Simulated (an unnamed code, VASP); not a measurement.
## MoS2 in two plane-wave programs

Wanted: the spread between two codes on one cell, functional and k mesh. Of the first pair: The structure shown is the start of the unnamed-code relaxation below; VASP solves that cell, so the two are compared at the walk's first step.

Method: plane waves, with VASP 6.6.1 beside it; PBEsol with D3(BJ), in the unnamed code.

## 1. Set-up

It takes space group P6_3/mmc (No. 194, hexagonal). Conventional cell: a = 3.148 Å, b = 3.148 Å, c = 12.105 Å, α = 90.00°, β = 90.00°, γ = 120.00°. Nearest to S lie 3 Mo at 2.40 Å. Mo has 6 S at 2.40 Å nearest. Farther neighbours and most contacts between anions are not listed.

## 2. The unnamed code: relaxation, PBEsol with D3(BJ)

The unnamed code runs on its PAW soft_1 files.

The two programs are compared at the cell with which this relaxation starts, whose forces are those of its first step.

File input.yaml:

```yaml
crystal:
  lattice:
    - [3.1482827623, 0.0, 0.0]
    - [-1.5741413812, 2.7264928505, 0.0]
    - [0.0, 0.0, 12.1046504521]
  atoms:
    - { symbol: S, position: [0.3333333333, 0.6666666667, 0.6202109463] }
    - { symbol: S, position: [0.6666666667, 0.3333333333, 0.1202109463] }
    - { symbol: S, position: [0.3333333333, 0.6666666667, 0.8797890537] }
    - { symbol: S, position: [0.6666666667, 0.3333333333, 0.3797890537] }
    - { symbol: Mo, position: [0.3333333333, 0.6666666667, 0.25] }
    - { symbol: Mo, position: [0.6666666667, 0.3333333333, 0.75] }
kpoints:
  mp_grid: { grid: [15, 15, 4] }
hamiltonian:
  xc: pbesol
  dispersion: d3bj
  pseudopotentials: { kind: paw, paw: { folder: soft_1 }, xc_functional: pbe }
scf:
  occupations: { method: gaussian, width: 0.02 }
output:
  forces: true
  stress: true
  eigenvalues: true
relax:
  adjacent_minimum: "off"
  f_tol: 0.001
  max_steps: 60
  cell: { stress_tol: 0.01, fix: [volume] }
```

Launch:

```sh
dft run input.yaml --threads 8 --pin off --max-ram 16384MiB --backend cpu --events-out ev --progress --plain --runs-dir out
```

Numbers of over 12 decimals in the logs are rounded to 6 here.

Log:

```text
Engine: dft, aarch64-unknown-linux-gnu
Pseudopotentials: kind: paw
Pseudopotential: S, paw, valence charge 6, recommended cutoff 420 eV (normal), soft_1/S.paw
Pseudopotential: Mo, paw, valence charge 14, recommended cutoff 420 eV (normal), soft_1/Mo.paw
Functional definition: PBEsol
  exchange = pbesol_x
  correlation = pbesol_c
Crystal: 6 atoms, lattice volume = 103.904 Å³
Basis set: ecut = 420 eV, 2009 PW (Γ), exchange–correlation on 48×48×162 points (8 copies of the dense FFT grid, shifted against one another)
Bands: 32, of which v1, the nominal top of the filled ones, is band 26 counted from 1 (25 counted from 0)
Symmetry: 24 space group operations
Space group: P63/mmc (ITA 194), of the structure as read, at distance tolerance 4.7e-5 Å
k-points: 81 of 900
Non-local potential: S, projectors of the file, l = 0: 2, l = 1: 2, l = 2: 1
Non-local potential: Mo, projectors of the file, l = 0: 3, l = 1: 2, l = 2: 2, l = 3: 1
PAW form: soft (Blöchl's): semilocal exchange-correlation on the pseudo side does not see the compensation charge
PAW frozen core: S, regenerated for the run's functional, and the local potential with it (the file was generated under x = pbe(κ = 0.804, μ = 0.219515), c = pbe(β = 0.066725))
PAW frozen core: Mo, regenerated for the run's functional, and the local potential with it (the file was generated under x = pbe(κ = 0.804, μ = 0.219515), c = pbe(β = 0.066725))
PAW one-centre angular grid: S, 110 points (default); XC on 64 Gauss nodes
PAW one-centre angular grid: Mo, 590 points (default); XC on 64 Gauss nodes
Initial density: superposition of atomic densities (chi_scale 0.1, normalization cell, long waves kept (reshape's long-wave potential 0.07 eV rms))
Initial wavefunctions: pseudopotential atomic-orbital guess
Functional: x = pbesol(κ = 0.804, μ = 0.123457), c = pbesol(β = 0.046)
SCF iter   1: F=—  HF=-13344.278172 eV  |F-HF|=—  |Δ(HF+E_count)|=         —  Δρ=6.09e-2  dr2=4.85e0  ethr=3.10e-3  ⟨swp⟩=9.0  Hψ=13865  notcnv=0
preconditioner: auto → Resta (q_TF=auto, 2.431 Å⁻¹)  ε∞=8.1  [insulator: Δε(μ)=0.651 eV  Ē_g=8.210 eV  σ=0.020 eV  W_gap=1.00  n_scr=26 (ndim 8)  ℏωp=21.9 eV  f_vac=0.000  D(μ)=0.00/eV (n_scr^D=0)  ε∞_Penn≈8.1]
SCF iter   2: F=—  HF=-13343.058538 eV  |F-HF|=—  |Δ(HF+E_count)|=    1.22e0  Δρ=3.13e-2  dr2=1.29e0  ethr=3.10e-3  ⟨swp⟩=2.3  Hψ=4776  notcnv=0  defer=118
SCF iter   3: F=—  HF=-13342.653082 eV  |F-HF|=—  |Δ(HF+E_count)|=   4.05e-1  Δρ=5.19e-3  dr2=3.82e-2  ethr=2.48e-3  ⟨swp⟩=2.5  Hψ=4171  notcnv=0  defer=118
SCF iter   4: F=—  HF=-13342.648212 eV  |F-HF|=—  |Δ(HF+E_count)|=   4.87e-3  Δρ=1.34e-3  dr2=3.26e-3  ethr=7.34e-5  ⟨swp⟩=2.7  Hψ=4355  notcnv=0  defer=114
SCF iter   5: F=—  HF=-13342.648838 eV  |F-HF|=—  |Δ(HF+E_count)|=   6.25e-4  Δρ=5.06e-4  dr2=2.99e-4  ethr=6.27e-6  ⟨swp⟩=2.2  Hψ=4667  notcnv=0  defer=114
SCF iter   6: F=—  HF=-13342.648900 eV  |F-HF|=—  |Δ(HF+E_count)|=   6.24e-5  Δρ=6.59e-5  dr2=5.53e-6  ethr=5.75e-7  ⟨swp⟩=2.6  Hψ=4797  notcnv=0  defer=114
SCF iter   7: F=—  HF=-13342.648912 eV  |F-HF|=—  |Δ(HF+E_count)|=   1.18e-5  Δρ=1.79e-5  dr2=4.06e-7  ethr=1.06e-8  ⟨swp⟩=2.0  Hψ=4007  notcnv=0  defer=114
SCF iter   8: F=-13342.648912 eV  HF=-13342.648912 eV  |F-HF|=8.43e-9  |Δ(HF+E_count)|=   6.06e-7  Δρ=3.00e-6  dr2=8.13e-9  ethr=1.92e-10  ⟨swp⟩=12.0  Hψ=12899  notcnv=0
SCF 1 converged in 8 iterations: F = -13342.648912 eV  dr2 = 8.13e-9
  greatest PAW one-centre occupation: 0.999 electrons in one spin orbital (limit 2), on the Mo atom at site 5 (counted from 0), in its partial waves of l = 0
relax step   1: F+E_penalty+E_count = -13342.64891249 eV  Δ(F+E_penalty+E_count) = +0.000e0 eV  max|allowed force component| = 3.101e-1 eV/Å  Δτ_max = 0.0000 Å  P = -5.097 GPa  Ω = 103.904 Å³  fix = [volume]  reactions: volume -5.097 GPa  (8 SCF iters, dr2 threshold 1.00e-7 eV, accepted)
[...]
relax step   5: F+E_penalty+E_count = -13342.66269476 eV  Δ(F+E_penalty+E_count) = -4.583e-6 eV  max|allowed force component| = 6.324e-6 eV/Å  Δτ_max = 0.0000 Å  P = -2.857 GPa  Ω = 103.904 Å³  fix = [volume]  reactions: volume -2.857 GPa  (6 SCF iters, dr2 threshold 4.39e-9 eV, accepted)
[...]
relax step   6: F+E_penalty+E_count = -13342.66270793 eV  Δ(F+E_penalty+E_count) = -1.317e-5 eV  max|allowed force component| = 2.570e-5 eV/Å  Δτ_max = 0.0000 Å  P = -2.857 GPa  Ω = 103.904 Å³  fix = [volume]  reactions: volume -2.857 GPa  stress off target by 1.64e-3 GPa on what of the cell is left free  SCF on the basis re-selected at this cell (its energy is not comparable with the rows above)  (10 SCF iters)
basis re-selected at this cell: Δ(F+E_penalty+E_count) = -1.317e-5 eV, ΔP = +0.000 GPa vs the last step (what re-selecting the basis moved, of the pressure what is left beyond the Pulay correction that the steps carried, after the strain that the cell walked since its last selection, with what the two solves' SCF thresholds leave and, on support functions, any second-order correction that the steps lacked; it is no measure of the basis error at this ecutwfc). The dense FFT grid was sized anew with the basis: this SCF ran on 24×24×90 points, the steps before it on 24×24×81, so part of this shift can come from that change (see relax.cell in the input reference). [rest of the remark cut]
SCF converged after 10 iterations
Free energy (F): -13342.662708 eV
Harris-Foulkes:  -13342.662708 eV  (|F-HF|=1.82e-12)
Internal energy: -13342.662708 eV  (E = F + TS)
E sigma→0 (E₀):  -13342.662708 eV
Fermi energy:    11.742461 eV
--- Per-component energies (eV) ---
  E_band       = -292.497762
  E_kinetic    = 1270.844655
  E_local      = -3848.597642  (includes V_loc(G=0)·N_el)
  E_nonlocal   = 438.354606
  E_hartree    = 1489.180250
  E_xc         = -704.628306
  E_vxc        = -771.677411  (∫ρ·V_xc dr)
  E_paw        = -8677.327781  (= ΣΔE_a)
  E_vpaw       = -359.782554  (= ΣTr[D̂ρ^β])
  E_aug_tail   = 0.000082  (compensation charges beyond the density's cutoff)
  E_ewald      = -3308.887610
  E_disp       = -2.267360  (pairwise vdW)
  E_core_change = 0.666397  (= ΣΔE_core)
  E_smearing   = -0.000000  (= −TS)
  E_closure    = 0.000000  (closes the sum)
  Σ components = -13342.662708   (vs F -13342.662708, Δ=0.00e0)
--- Forces (eV/Å), atoms counted from 1 ---
  atom   1  S     -0.00000000    -0.00000000    -0.00002570
  atom   2  S      0.00000000     0.00000000    -0.00002570
  atom   3  S     -0.00000000    -0.00000000     0.00002570
  atom   4  S      0.00000000     0.00000000     0.00002570
  atom   5  Mo    -0.00000000     0.00000000     0.00000000
  atom   6  Mo     0.00000000    -0.00000000    -0.00000000
  max |Σ_I F_I| component: 8.67e-18 eV/Å
--- Stress (GPa, compression-positive) ---
       -2.857374       0.000000       0.000000
       -0.000000      -2.857374      -0.000000
        0.000000      -0.000000      -2.854909
  P = ⅓ Tr σ = -2.8566 GPa (-28.566 kbar)
--- Band table (eV; the first three rows and the last of 81) ---
  k-point 0: bands = [... 22 lower, 9.1805, 10.0172, 10.1458, 11.3228, 13.4870, 13.4870, 13.5164, 13.5164, ... 2 higher]
  k-point 1: bands = [... 22 lower, 9.1731, 9.3754, 10.6494, 11.2541, 13.4875, 13.4875, 13.5053, 13.5053, ... 2 higher]
  k-point 2: bands = [... 22 lower, 9.1552, 9.1552, 11.0368, 11.0368, 13.4921, 13.4921, 13.4921, 13.4921, ... 2 higher]
  k-point 80: bands = [... 22 lower, 8.3831, 8.3831, 10.5851, 10.5851, 12.4386, 12.4386, 13.5523, 13.5523, ... 2 higher]
--- Relaxed structure (5 steps of the walk, 5 accepted, 1 SCFs on fresh bases) ---
  F+E_penalty+E_count = -13342.66270793 eV   max|allowed force component| = 2.570e-5 eV/Å   (the final SCF, on the basis selected at the relaxed cell)
  cell:  # Å, volume = 103.9035 Å³
    - [3.135291, 2.8748293044738313e-11, 0.0]
    - [-1.567645, 2.715241, 0.0]
    - [0.0, 0.0, 12.205177]
  atoms:
    - { symbol: S, position: [0.333333, 0.666667, 0.622163] }
    - { symbol: S, position: [0.666667, 0.333333, 0.122163] }
    - { symbol: S, position: [0.333333, 0.666667, 0.877837] }
    - { symbol: S, position: [0.666667, 0.333333, 0.377837] }
    - { symbol: Mo, position: [0.333333, 0.666667, 0.25] }
    - { symbol: Mo, position: [0.666667, 0.333333, 0.75] }
```

It took 11 s on 8 threads of Arm Neoverse V2, shared host; peak memory 0.63 GiB.

The column dr2 measures how far the density is from self-consistency, as an energy; F and HF (Harris–Foulkes) agree once it is small.

## 3. VASP: single point, PBEsol with D3(BJ), start cell, pair 1

The same cell, functional, mesh and smearing now go to VASP, with its own data sets.

Lines of VASP's logs that name or quote its potential files are left out.

File INCAR:

```
SYSTEM = MoS2
PREC = Accurate
ENCUT = 400
EDIFF = 1E-06
NELM = 120
ISMEAR = 0
SIGMA = 0.02
LREAL = .FALSE.
ALGO = Normal
GGA = PS
IVDW = 12
NBANDS = 32
LASPH = .TRUE.
LORBIT = 11
LWAVE = .FALSE.
LCHARG = .FALSE.
ISIF = 2
GGA_COMPAT = .FALSE.
EFERMI = MIDGAP
KPAR = 2
```

File POSCAR:

```
MoS2
1.0
    3.1482830000      0.0000000000      0.0000000000
   -1.5741410000      2.7264930000      0.0000000000
    0.0000000000      0.0000000000     12.1046500000
S Mo
4 2
Direct
    0.3333332275      0.6666666667      0.6202109933
    0.6666664549      0.3333333333      0.1202109107
    0.3333332275      0.6666666667      0.8797890893
    0.6666664549      0.3333333333      0.3797890893
    0.3333332275      0.6666666667      0.2500000413
    0.6666664549      0.3333333333      0.7500000413
```

File KPOINTS:

```
Automatic mesh
0
Gamma
15 15 4
0 0 0
```

Potentials, in the order of the species: S and Mo_sv (PBE family, release 64).

Launch:

```sh
mpirun -np 2 vasp_std
```

Log:

```text
[banner, memory and clock lines left out]
running    2 mpi-ranks, on    1 nodes
 distrk:  each k-point on    1 cores,    2 groups
 distr:  one band on    1 cores,    1 groups

 POSCAR found type information on POSCAR S Mo
 POSCAR found :  2 types and       6 ions
|                                                                             |
|               ----> ADVICE to this user running VASP <----                  |
|                                                                             |
|     You enforced a specific xc type in the INCAR file but a different       |
|     [... a line on the potential file left out ...]
|     I HOPE YOU KNOW WHAT YOU ARE DOING!                                     |
|                                                                             |

 LDA part: xc-table for (Slater+PW92), standard interpolation
 POSCAR, INCAR and KPOINTS ok, starting setup
 FFT: planning ... GRIDC
 FFT: planning ... GRID_SOFT
 FFT: planning ... GRID
 WAVECAR not read
 entering main loop
       N       E                     dE             d eps       ncg     rms          rms(c)
DAV:   1     0.377400702148E+03    0.37740E+03   -0.26118E+04  5856   0.126E+03
DAV:   2    -0.299789380560E+02   -0.40738E+03   -0.39703E+03  6472   0.354E+02
DAV:   3    -0.494105246509E+02   -0.19432E+02   -0.19286E+02  6648   0.693E+01
DAV:   4    -0.497795089294E+02   -0.36898E+00   -0.36791E+00  6320   0.966E+00
DAV:   5    -0.497892122514E+02   -0.97033E-02   -0.96978E-02  6640   0.143E+00    0.357E+01
DAV:   6    -0.476349475393E+02    0.21543E+01   -0.18704E+01  5688   0.240E+01    0.127E+01
DAV:   7    -0.472504297770E+02    0.38452E+00   -0.87184E+00  5808   0.153E+01    0.825E+00
DAV:   8    -0.468746112571E+02    0.37582E+00   -0.14875E+00  6496   0.685E+00    0.306E+00
DAV:   9    -0.468842095865E+02   -0.95983E-02   -0.14453E-01  6832   0.183E+00    0.134E+00
DAV:  10    -0.468752711959E+02    0.89384E-02   -0.57897E-02  6288   0.140E+00    0.324E-01
DAV:  11    -0.468751980500E+02    0.73146E-04   -0.24251E-03  6528   0.273E-01    0.191E-01
DAV:  12    -0.468751141073E+02    0.83943E-04   -0.30150E-04  6472   0.898E-02    0.932E-02
DAV:  13    -0.468751048249E+02    0.92824E-05   -0.15135E-04  6904   0.630E-02    0.186E-02
DAV:  14    -0.468751061495E+02   -0.13246E-05   -0.13124E-05  5584   0.208E-02    0.247E-02
DAV:  15    -0.468751059550E+02    0.19452E-06   -0.20179E-06  4944   0.911E-03
   1 F= -.49144131E+02 E0= -.49144131E+02  d E =-.582583-173
```

From OUTCAR (step 3):

```text
ion  position               nearest neighbor table
   1  0.333  0.667  0.620-   6 2.40   6 2.40   6 2.40
   2  0.667  0.333  0.120-   5 2.40   5 2.40   5 2.40
   3  0.333  0.667  0.880-   6 2.40   6 2.40   6 2.40
   4  0.667  0.333  0.380-   5 2.40   5 2.40   5 2.40
   5  0.333  0.667  0.250-   4 2.40   4 2.40   2 2.40   4 2.40   2 2.40   2 2.40
   6  0.667  0.333  0.750-   1 2.40   3 2.40   1 2.40   3 2.40   1 2.40   3 2.40

  LATTYP: Found a hexagonal cell.
 ALAT       =     3.1482830000
 C/A-ratio  =     3.8448417757

 Subroutine GETGRP returns: Found 24 space group operations
 (whereof 12 operations were pure point group operations)

The static configuration has the point symmetry D_3d.
 The point group associated with its full space group is D_6h.

 Found     81 irreducible k-points:

   k-points           NKPTS =     81   k-points in BZ     NKDIM =     81   number of bands    NBANDS=     32

   dimension x,y,z NGX =    24 NGY =   24 NGZ =   80
   dimension x,y,z NGXF=    48 NGYF=   48 NGZF=  160

   ENCUT  =  400.0 eV  29.40 Ry    5.42 a.u.   5.13  5.13 19.74*2*pi/ulx,y,z

   NELECT =      52.0000    total number of electrons

 k-points in reciprocal lattice and weights: Automatic mesh
   0.00000000  0.00000000  0.00000000       0.001
   0.06666667  0.00000000  0.00000000       0.007
   0.13333333  0.00000000  0.00000000       0.007
   0.20000000  0.00000000  0.00000000       0.007
   0.26666667  0.00000000  0.00000000       0.007
   0.33333333  0.00000000  0.00000000       0.007
   0.40000000  0.00000000  0.00000000       0.007
   0.46666667  0.00000000  0.00000000       0.007
   0.06666667  0.06666667  0.00000000       0.007
[...]
0.33333333  0.26666667  0.50000000       0.013
   0.33333333  0.33333333  0.50000000       0.002

 average (electrostatic) potential at core
       1 -84.1397       2 -84.1397       3 -84.1397       4 -84.1397       5 -74.1335
       6 -74.1335

 E-fermi :   8.2426

 k-point     1 :       0.0000    0.0000    0.0000
  band No.  band energies     occupation
    ...
     22       5.7363      2.00000
     23       5.7363      2.00000
     24       6.5321      2.00000
     25       6.7588      2.00000
     26       7.8475      2.00000
     27       9.9565      0.00000
     28       9.9566      0.00000
     29       9.9933      0.00000
     30       9.9933      0.00000
     31      10.0969      0.00000
    ...

 k-point     2 :       0.0667    0.0000    0.0000
  band No.  band energies     occupation
    ...
     22       5.6255      2.00000
     23       5.7781      2.00000
     24       6.5464      2.00000
     25       6.8575      2.00000
     26       7.7024      2.00000
     27       9.8802      0.00000
     28       9.9006      0.00000
     29      10.0074      0.00000
     30      10.0175      0.00000
     31      10.0637      0.00000
    ...

 k-point     3 :       0.1333    0.0000    0.0000
  band No.  band energies     occupation
    ...
     22       5.3440      2.00000
     23       5.7936      2.00000
     24       6.5578      2.00000
     25       6.8317      2.00000
     26       7.2856      2.00000
     27       9.5524      0.00000
     28       9.7256      0.00000
     29       9.7905      0.00000
     30       9.9227      0.00000
     31       9.9455      0.00000
    ...

 Edisp (eV)   -2.26903

  Total      -3.40540    -3.40540    -3.66044    -0.00000     0.00000    -0.00000
  in kB     -52.51070   -52.51070   -56.44346    -0.00001     0.00000    -0.00000
  external pressure =      -53.82 kB  Pullay stress =        0.00 kB

  energy-cutoff  :      400.00
  volume of cell :      103.90
      direct lattice vectors                 reciprocal lattice vectors
     3.148283000  0.000000000  0.000000000     0.317633453  0.183385705  0.000000000
    -1.574141000  2.726493000  0.000000000     0.000000000  0.366771527  0.000000000
     0.000000000  0.000000000 12.104650000     0.000000000  0.000000000  0.082612880

 POSITION                                       TOTAL-FORCE (eV/Angst)
 -----------------------------------------------------------------------------------
      0.00000      1.81766      7.50744         0.000000      0.000000      0.309102
      1.57414      0.90883      1.45511         0.000000     -0.000000      0.309102
      0.00000      1.81766     10.64954         0.000000      0.000000     -0.309102
      1.57414      0.90883      4.59721         0.000000     -0.000000     -0.309102
      0.00000      1.81766      3.02616        -0.000000      0.000000      0.000000
      1.57414      0.90883      9.07849         0.000000     -0.000000      0.000000
 -----------------------------------------------------------------------------------
    total drift:                                0.002350      0.000213     -0.001269

  FREE ENERGIE OF THE ION-ELECTRON SYSTEM (eV)
  ---------------------------------------------------
  free  energy   TOTEN  =       -49.1441311517 eV

  energy  without entropy=      -49.1441311517  energy(sigma->0) =      -49.14413115

 total charge
# of ion       s       p       d       tot
------------------------------------------
    1        1.359   2.316   0.000   3.675
    2        1.359   2.316   0.000   3.675
    3        1.359   2.316   0.000   3.675
    4        1.359   2.316   0.000   3.675
    5        2.296   6.225   3.972  12.493
    6        2.296   6.225   3.972  12.493
--------------------------------------------------
tot         10.029  21.716   7.943  39.688

[... 3 further parts left out ...]
```

The run ends at a pressure of -5.38 GPa, with forces up to 0.31 eV/Å.

## 4. Differences

Known differences besides the potentials themselves: the cutoff is 420 eV in the unnamed code and 400 eV in VASP; the unnamed code makes its cores anew for this functional, VASP keeps those of its PBE data sets. Total energies have different zeros and are not compared.

Forces (eV/Å; atoms numbered as in POSCAR):

```csv
atom,"unnamed code x, y, z","VASP x, y, z"
S1,"0.000, 0.000, 0.310","0.000, 0.000, 0.309"
S2,"0.000, 0.000, 0.310","0.000, 0.000, 0.309"
S3,"0.000, 0.000, -0.310","0.000, 0.000, -0.309"
S4,"0.000, 0.000, -0.310","0.000, 0.000, -0.309"
Mo5,"0.000, 0.000, 0.000","0.000, 0.000, 0.000"
Mo6,"0.000, 0.000, 0.000","0.000, 0.000, 0.000"
```

The forces differ by 0.5 meV/Å r.m.s., which is 0.3 % of the r.m.s. force of 0.146 eV/Å (both taken over all components).

## 5. The unnamed code: relaxation, PBEsol with D3(BJ)

This run makes the geometry at which the two programs are then compared.

The structure compared here is the end of the unnamed-code relaxation.

This is the run of step 2 again, met here at its other cell.

(Part 1 of 2 ends here.)

[Lines on the potential files, build, host, timing and source positions are cut from VASP's logs without a mark.]

[Logs are printed without paths, hosts, clocks, repeated set-up lines and the standing remarks that a program may print on its own settings, such as how far it seeks lower states.]

[Hosts, paths, dates, database ids (printed as entryN), source tags and the programs' standing remarks are cut or masked in the printed files.]

[VASP runs that did not converge can be left out without a line of their own.]
